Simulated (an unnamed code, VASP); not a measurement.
# Cross-check of BeTe between VASP and the unnamed code, part 2 of 2

Aim: how closely do two programs agree when they are given the same cell, functional and k mesh? The cell is taken from a series of VASP runs on this material, whose earlier steps may have relaxed, scaled or displaced it; both programs get it as it stands.

VASP 6.6.1 and the unnamed code.

So far: The starting structure; the unnamed code: band structure, HSE06, spin-orbit coupling.

**3. VASP: band structure, HSE06, spin-orbit coupling**

Level of this step: HSE06, spin-orbit coupling; plane waves and PAW (Te, Be) (VASP).

The same cell, functional, mesh and smearing now go to VASP, with its own data sets and cutoff.

Lines of VASP's logs that name or quote its potential files are left out.

The run reads the wave functions of an earlier VASP run, which isn't shown here.

INCAR

```
SYSTEM = BeTe
PREC = Accurate
ENCUT = 350
EDIFF = 1E-06
NELM = 100
ISMEAR = 0
SIGMA = 0.03
LREAL = .FALSE.
ALGO = Normal
LHFCALC = .TRUE.
AEXX = 0.25
GGA = PE
HFSCREEN = 0.2
LASPH = .TRUE.
LNONCOLLINEAR = .TRUE.
MAGMOM = 0 0 0 0 0 0
NBANDS = 20
GGA_COMPAT = .FALSE.
LSORBIT = .TRUE.
PRECFOCK = Fast
LORBIT = 11
LWAVE = .FALSE.
LCHARG = .FALSE.
KPAR = 4
```

POSCAR

```
BeTe
1.0
    0.0000000000      2.7700000000      2.7700000000
    2.7700000000      0.0000000000      2.7700000000
    2.7700000000      2.7700000000      0.0000000000
Te Be
1 1
Direct
    0.7500000000      0.7500000000      0.7500000000
    0.0000000000      0.0000000000      0.0000000000
```

KPOINTS

```
Automatic mesh
0
Gamma
4 4 4
0 0 0
```

KPOINTS_OPT

```
Line mode
10
Line-mode
Reciprocal
  0.00000000   0.00000000   0.00000000 GAMMA
  0.50000000   0.00000000   0.50000000 X

  0.50000000   0.00000000   0.50000000 X
  0.50000000   0.25000000   0.75000000 W

  0.50000000   0.25000000   0.75000000 W
  0.37500000   0.37500000   0.75000000 K

  0.37500000   0.37500000   0.75000000 K
  0.00000000   0.00000000   0.00000000 GAMMA

  0.00000000   0.00000000   0.00000000 GAMMA
  0.50000000   0.50000000   0.50000000 L

  0.50000000   0.50000000   0.50000000 L
  0.62500000   0.25000000   0.62500000 U

  0.62500000   0.25000000   0.62500000 U
  0.50000000   0.25000000   0.75000000 W

  0.50000000   0.25000000   0.75000000 W
  0.50000000   0.50000000   0.50000000 L

  0.50000000   0.50000000   0.50000000 L
  0.37500000   0.37500000   0.75000000 K

  0.62500000   0.25000000   0.62500000 U
  0.50000000   0.00000000   0.50000000 X
```

PAW data sets: Te and Be (PBE family, release 64).

The run is started by

```sh
> mpirun -np 4 vasp_ncl
```

Numbers of over 12 decimals in the logs are rounded to 6 here.

What it wrote:

```text
[banner, memory and clock lines left out]
running    4 mpi-ranks, on    1 nodes
 distrk:  each k-point on    1 cores,    4 groups
 distr:  one band on    1 cores,    1 groups

 POSCAR found type information on POSCAR TeBe
 POSCAR found :  2 types and       2 ions
 LDA part: xc-table for (Slater+PW92), standard interpolation
 found WAVECAR, reading the header
 POSCAR, INCAR and KPOINTS ok, starting setup
 FFT: planning ... GRIDC
 FFT: planning ... GRID_SOFT
 FFT: planning ... GRID
 reading WAVECAR
 the WAVECAR file was read successfully
 initial charge from wavefunction
 entering main loop
       N       E                     dE             d eps       ncg     rms          rms(c)
DAV:   1    -0.875186081577E+01   -0.87519E+01   -0.12056E+00   428   0.775E+00    0.111E+01
DAV:   2    -0.875877292497E+01   -0.69121E-02   -0.21889E-02   484   0.149E+00    0.719E+00
DAV:   3    -0.875846711575E+01    0.30581E-03   -0.56085E-04   600   0.149E-01    0.443E+00
DAV:   4    -0.875838786321E+01    0.79253E-04   -0.74691E-05   524   0.593E-02    0.263E+00
DAV:   5    -0.875839536952E+01   -0.75063E-05   -0.25013E-05   524   0.343E-02    0.157E+00
DAV:   6    -0.875841798389E+01   -0.22614E-04   -0.83766E-06   508   0.200E-02    0.933E-01
DAV:   7    -0.875843781152E+01   -0.19828E-04   -0.29580E-06   516   0.116E-02    0.556E-01
DAV:   8    -0.875845157644E+01   -0.13765E-04   -0.11803E-06   480   0.755E-03    0.331E-01
DAV:   9    -0.875846047863E+01   -0.89022E-05   -0.43796E-07   404   0.482E-03    0.198E-01
DAV:  10    -0.875846586450E+01   -0.53859E-05   -0.26335E-07   352   0.370E-03    0.118E-01
DAV:  11    -0.875846905576E+01   -0.31913E-05   -0.10259E-07   256   0.241E-03    0.705E-02
DAV:  12    -0.875847092958E+01   -0.18738E-05   -0.44396E-08   292   0.164E-03    0.420E-02
DAV:  13    -0.875847207911E+01   -0.11495E-05   -0.19103E-08   256   0.116E-03    0.251E-02
DAV:  14    -0.875847274993E+01   -0.67082E-06   -0.91459E-09   260   0.843E-04
   1 F= -.87584727E+01 E0= -.87584727E+01  d E =-.270524E-19  mag=    -0.0000    -0.0000    -0.0000
 Start KPOINTS_OPT (optional k-point list driver)
k-point batch [1-10\100]
       N       E                     dE             ncg
DAV:   1     0.328802524590E+03   -0.68700E+03      400
DAV:   2     0.522171835682E+02   -0.27659E+03      512
DAV:   3     0.272459214800E+02   -0.24971E+02      552
DAV:   4     0.266642630941E+02   -0.58166E+00      584
DAV:   5     0.266590997692E+02   -0.51633E-02      520
DAV:   6     0.266590642965E+02   -0.35473E-04      580
DAV:   7     0.266590638289E+02   -0.46764E-06      424
[...]
k-point batch [91-100\100]
       N       E                     dE             ncg
DAV:   1     0.188541691901E+03   -0.21654E+04      400
DAV:   2    -0.479178085572E+02   -0.23646E+03      492
DAV:   3    -0.641545359822E+02   -0.16237E+02      572
DAV:   4    -0.646198633917E+02   -0.46533E+00      596
DAV:   5    -0.646239004238E+02   -0.40370E-02      536
DAV:   6    -0.646239310011E+02   -0.30577E-04      624
DAV:   7    -0.646239315289E+02   -0.52784E-06      468
```

OUTCAR, selected parts (step 3):

```text
ion  position               nearest neighbor table
   1  0.750  0.750  0.750-   2 2.40   2 2.40   2 2.40   2 2.40
   2  0.000  0.000  0.000-   1 2.40   1 2.40   1 2.40   1 2.40

  LATTYP: Found a face centered cubic cell.
 ALAT       =     5.5400000000

 Subroutine GETGRP returns: Found 24 space group operations
 (whereof 24 operations were pure point group operations)

The static configuration has the point symmetry T_d .

 Found     10 irreducible k-points:

   k-points           NKPTS =     10   k-points in BZ     NKDIM =     64   number of bands    NBANDS=     20

   dimension x,y,z NGX =    24 NGY =   24 NGZ =   24
   dimension x,y,z NGXF=    48 NGYF=   48 NGZF=   48

   ENCUT  =  350.0 eV  25.72 Ry    5.07 a.u.   5.98  5.98  5.98*2*pi/ulx,y,z

   NELECT =       8.0000    total number of electrons

 k-points in reciprocal lattice and weights: Automatic mesh
   0.00000000  0.00000000  0.00000000       0.016
   0.25000000  0.00000000  0.00000000       0.062
  -0.25000000  0.00000000  0.00000000       0.062
   0.50000000  0.00000000  0.00000000       0.062
   0.25000000  0.25000000  0.00000000       0.094
   0.50000000  0.25000000  0.00000000       0.188
   0.50000000 -0.25000000  0.00000000       0.188
  -0.25000000  0.25000000  0.00000000       0.188
   0.50000000  0.50000000  0.00000000       0.047
  -0.25000000  0.50000000  0.25000000       0.094

  exchange ACFDT corr.  =         0.00000000  see jH, gK, PRB 81, 115126

 average (electrostatic) potential at core
       1 -84.4231       2 -32.3815

 E-fermi :   5.6659

 k-point     1 :       0.0000    0.0000    0.0000
  band No.  band energies     occupation
    ...
      4       4.5454      1.00000
      5       5.4822      1.00000
      6       5.4822      1.00000
      7       5.4822      1.00000
      8       5.4822      1.00000
      9       9.5944      0.00000
     10       9.5944      0.00000
     11       9.6591      0.00000
     12       9.6591      0.00000
     13       9.6591      0.00000
    ...

 k-point     2 :       0.2500    0.0000    0.0000
  band No.  band energies     occupation
    ...
      4       1.3528      1.00000
      5       4.1494      1.00000
      6       4.1494      1.00000
      7       4.6653      1.00000
      8       4.6665      1.00000
      9       9.4307      0.00000
     10       9.4307      0.00000
     11      10.5612      0.00000
     12      10.5612      0.00000
     13      10.6428      0.00000
    ...

 k-point     3 :      -0.2500    0.0000    0.0000
  band No.  band energies     occupation
    ...
      4       1.3528      1.00000
      5       4.1494      1.00000
      6       4.1494      1.00000
      7       4.6653      1.00000
      8       4.6665      1.00000
      9       9.4307      0.00000
     10       9.4307      0.00000
     11      10.5612      0.00000
     12      10.5612      0.00000
     13      10.6428      0.00000
    ...

  energy-cutoff  :      350.00
  volume of cell :       42.51
      direct lattice vectors                 reciprocal lattice vectors
     0.000000000  2.770000000  2.770000000    -0.180505415  0.180505415  0.180505415
     2.770000000  0.000000000  2.770000000     0.180505415 -0.180505415  0.180505415
     2.770000000  2.770000000  0.000000000     0.180505415  0.180505415 -0.180505415

 POSITION                                       TOTAL-FORCE (eV/Angst)
 -----------------------------------------------------------------------------------
      4.15500      4.15500      4.15500         0.000000      0.000000      0.000000
      0.00000      0.00000      0.00000        -0.000000     -0.000000     -0.000000
 -----------------------------------------------------------------------------------
    total drift:                                0.000001     -0.000001      0.000001

  FREE ENERGIE OF THE ION-ELECTRON SYSTEM (eV)
  ---------------------------------------------------
  free  energy   TOTEN  =        -8.7584727499 eV

  energy  without entropy=       -8.7584727499  energy(sigma->0) =       -8.75847275

 Spin-Orbit-Coupling matrix elements
 Ion:    1  E_soc:     -0.1631681
 Ion:    2  E_soc:     -0.0000051

 total charge
# of ion       s       p       d       tot
------------------------------------------
    1        1.292   2.352   0.036   3.680
    2        0.373   0.611   0.000   0.984
--------------------------------------------------
tot          1.665   2.963   0.036   4.664

 magnetization (x)
# of ion       s       p       d       tot
------------------------------------------
    1       -0.000  -0.000   0.000  -0.000
    2       -0.000   0.000   0.000  -0.000
--------------------------------------------------
tot         -0.000  -0.000   0.000  -0.000

 magnetization (y)
# of ion       s       p       d       tot
------------------------------------------
    1       -0.000   0.000   0.000  -0.000
    2        0.000   0.000   0.000   0.000
--------------------------------------------------
tot          0.000   0.000   0.000   0.000

 magnetization (z)
# of ion       s       p       d       tot
------------------------------------------
    1        0.000   0.000   0.000   0.000
    2       -0.000   0.000   0.000  -0.000
--------------------------------------------------
tot         -0.000   0.000   0.000  -0.000

[... 3 further parts left out ...]
```

The k-mesh is coarse for exact exchange; levels may shift by about 0.1 eV on a finer one.

**4. Side by side**

Known differences besides the potentials themselves: spin-orbit coupling enters by fully relativistic files in the unnamed code and inside the spheres in VASP; exact exchange at q = 0 is treated differently, which shows on coarse meshes; VASP keeps PBE cores, the unnamed code makes them for the functional; the data sets hold 18 valence electrons in the unnamed code (fully relativistic PAW (standard-fr) files) and 8 in VASP; the cutoff is 420 eV in the unnamed code and 350 eV in VASP; VASP takes a coarser grid for exact exchange (PRECFOCK = Fast). Total energies have different zeros and are not compared.

The two programs side by side:

| quantity | unnamed code | VASP | difference |
| --- | --- | --- | --- |
| gap over the path points (eV) | 2.247 | 2.239 | +0.008 |

Levels at points of the path, from each program's valence-band top (eV; 6 filled, then empty):

| k (reciprocal lattice) | unnamed code | VASP |
| --- | --- | --- |
| 0.000 0.000 0.000 | -1.02 -1.02 0.00 0.00 0.00 0.00 4.09 4.09 4.17 4.17 4.17 4.17 | -0.94 -0.94 0.00 0.00 0.00 0.00 4.11 4.11 4.18 4.18 4.18 4.18 |
| 0.500 0.000 0.500 | -6.30 -6.30 -3.62 -3.62 -3.18 -3.18 2.25 2.25 3.02 3.02 10.94 10.94 | -6.28 -6.28 -3.58 -3.58 -3.18 -3.18 2.24 2.24 3.04 3.04 10.97 10.97 |
| 0.500 0.222 0.722 | -5.85 -5.54 -4.84 -4.39 -3.99 -3.94 5.36 5.38 5.83 5.87 6.89 6.91 | -5.82 -5.54 -4.80 -4.39 -3.98 -3.93 5.37 5.38 5.83 5.88 6.86 6.88 |
| 0.403 0.347 0.750 | -5.98 -5.74 -4.98 -4.66 -3.05 -3.00 3.26 3.30 5.90 5.99 8.52 8.65 | -5.95 -5.73 -4.95 -4.66 -3.03 -2.99 3.26 3.30 5.90 5.99 8.52 8.64 |
| 0.125 0.125 0.250 | -3.03 -2.93 -1.87 -1.72 -0.58 -0.56 4.63 4.64 4.66 4.67 5.09 5.15 | -3.00 -2.91 -1.84 -1.70 -0.56 -0.55 4.59 4.60 4.66 4.67 5.10 5.17 |
| 0.278 0.278 0.278 | -4.62 -4.62 -1.48 -1.48 -0.93 -0.93 3.96 3.96 5.12 5.12 5.22 5.24 | -4.60 -4.60 -1.44 -1.44 -0.93 -0.92 3.90 3.90 5.15 5.15 5.22 5.24 |
| 0.556 0.389 0.556 | -6.51 -6.47 -3.22 -3.11 -2.06 -2.04 4.01 4.03 5.85 5.88 6.28 6.28 | -6.49 -6.45 -3.19 -3.09 -2.05 -2.03 4.00 4.01 5.83 5.85 6.28 6.28 |
| 0.583 0.250 0.667 | -5.96 -5.71 -4.96 -4.64 -3.20 -3.13 3.50 3.56 5.92 6.01 8.21 8.34 | -5.93 -5.70 -4.93 -4.63 -3.19 -3.12 3.50 3.56 5.92 6.01 8.20 8.32 |
| 0.500 0.306 0.694 | -5.91 -5.66 -4.82 -4.47 -3.54 -3.41 5.21 5.29 5.67 5.76 7.25 7.28 | -5.88 -5.65 -4.79 -4.47 -3.52 -3.40 5.22 5.30 5.65 5.74 7.23 7.26 |
| 0.486 0.486 0.528 | -6.78 -6.77 -2.01 -1.98 -1.45 -1.45 3.88 3.89 5.10 5.12 5.25 5.25 | -6.76 -6.75 -1.97 -1.94 -1.45 -1.45 3.81 3.83 5.12 5.13 5.25 5.26 |

Among the levels compared at these points, filled levels agree within 82 meV and empty ones within 64 meV.

**5. What came out**

```yaml
difference_in_gap_over_the_path_points_band_structure_hse06_spin_orbit_coupling: 0.0076 eV
```

What this shows: The difference in gap over the path points is 0.0076 eV (band structure, HSE06, spin-orbit coupling), within the 0.08 eV picked in this series as the mark of a large difference. How closely two codes agree says nothing of how well the functional describes the real material.

[Lines on the potential files, build, host, timing and source positions are cut from VASP's logs without a mark.]

[Logs are printed without paths, hosts, clocks, repeated set-up lines and the standing remarks that a program may print on its own settings, such as how far it seeks lower states.]

[Hosts, paths, dates, database ids (printed as entryN), source tags and the programs' standing remarks are cut or masked in the printed files.]
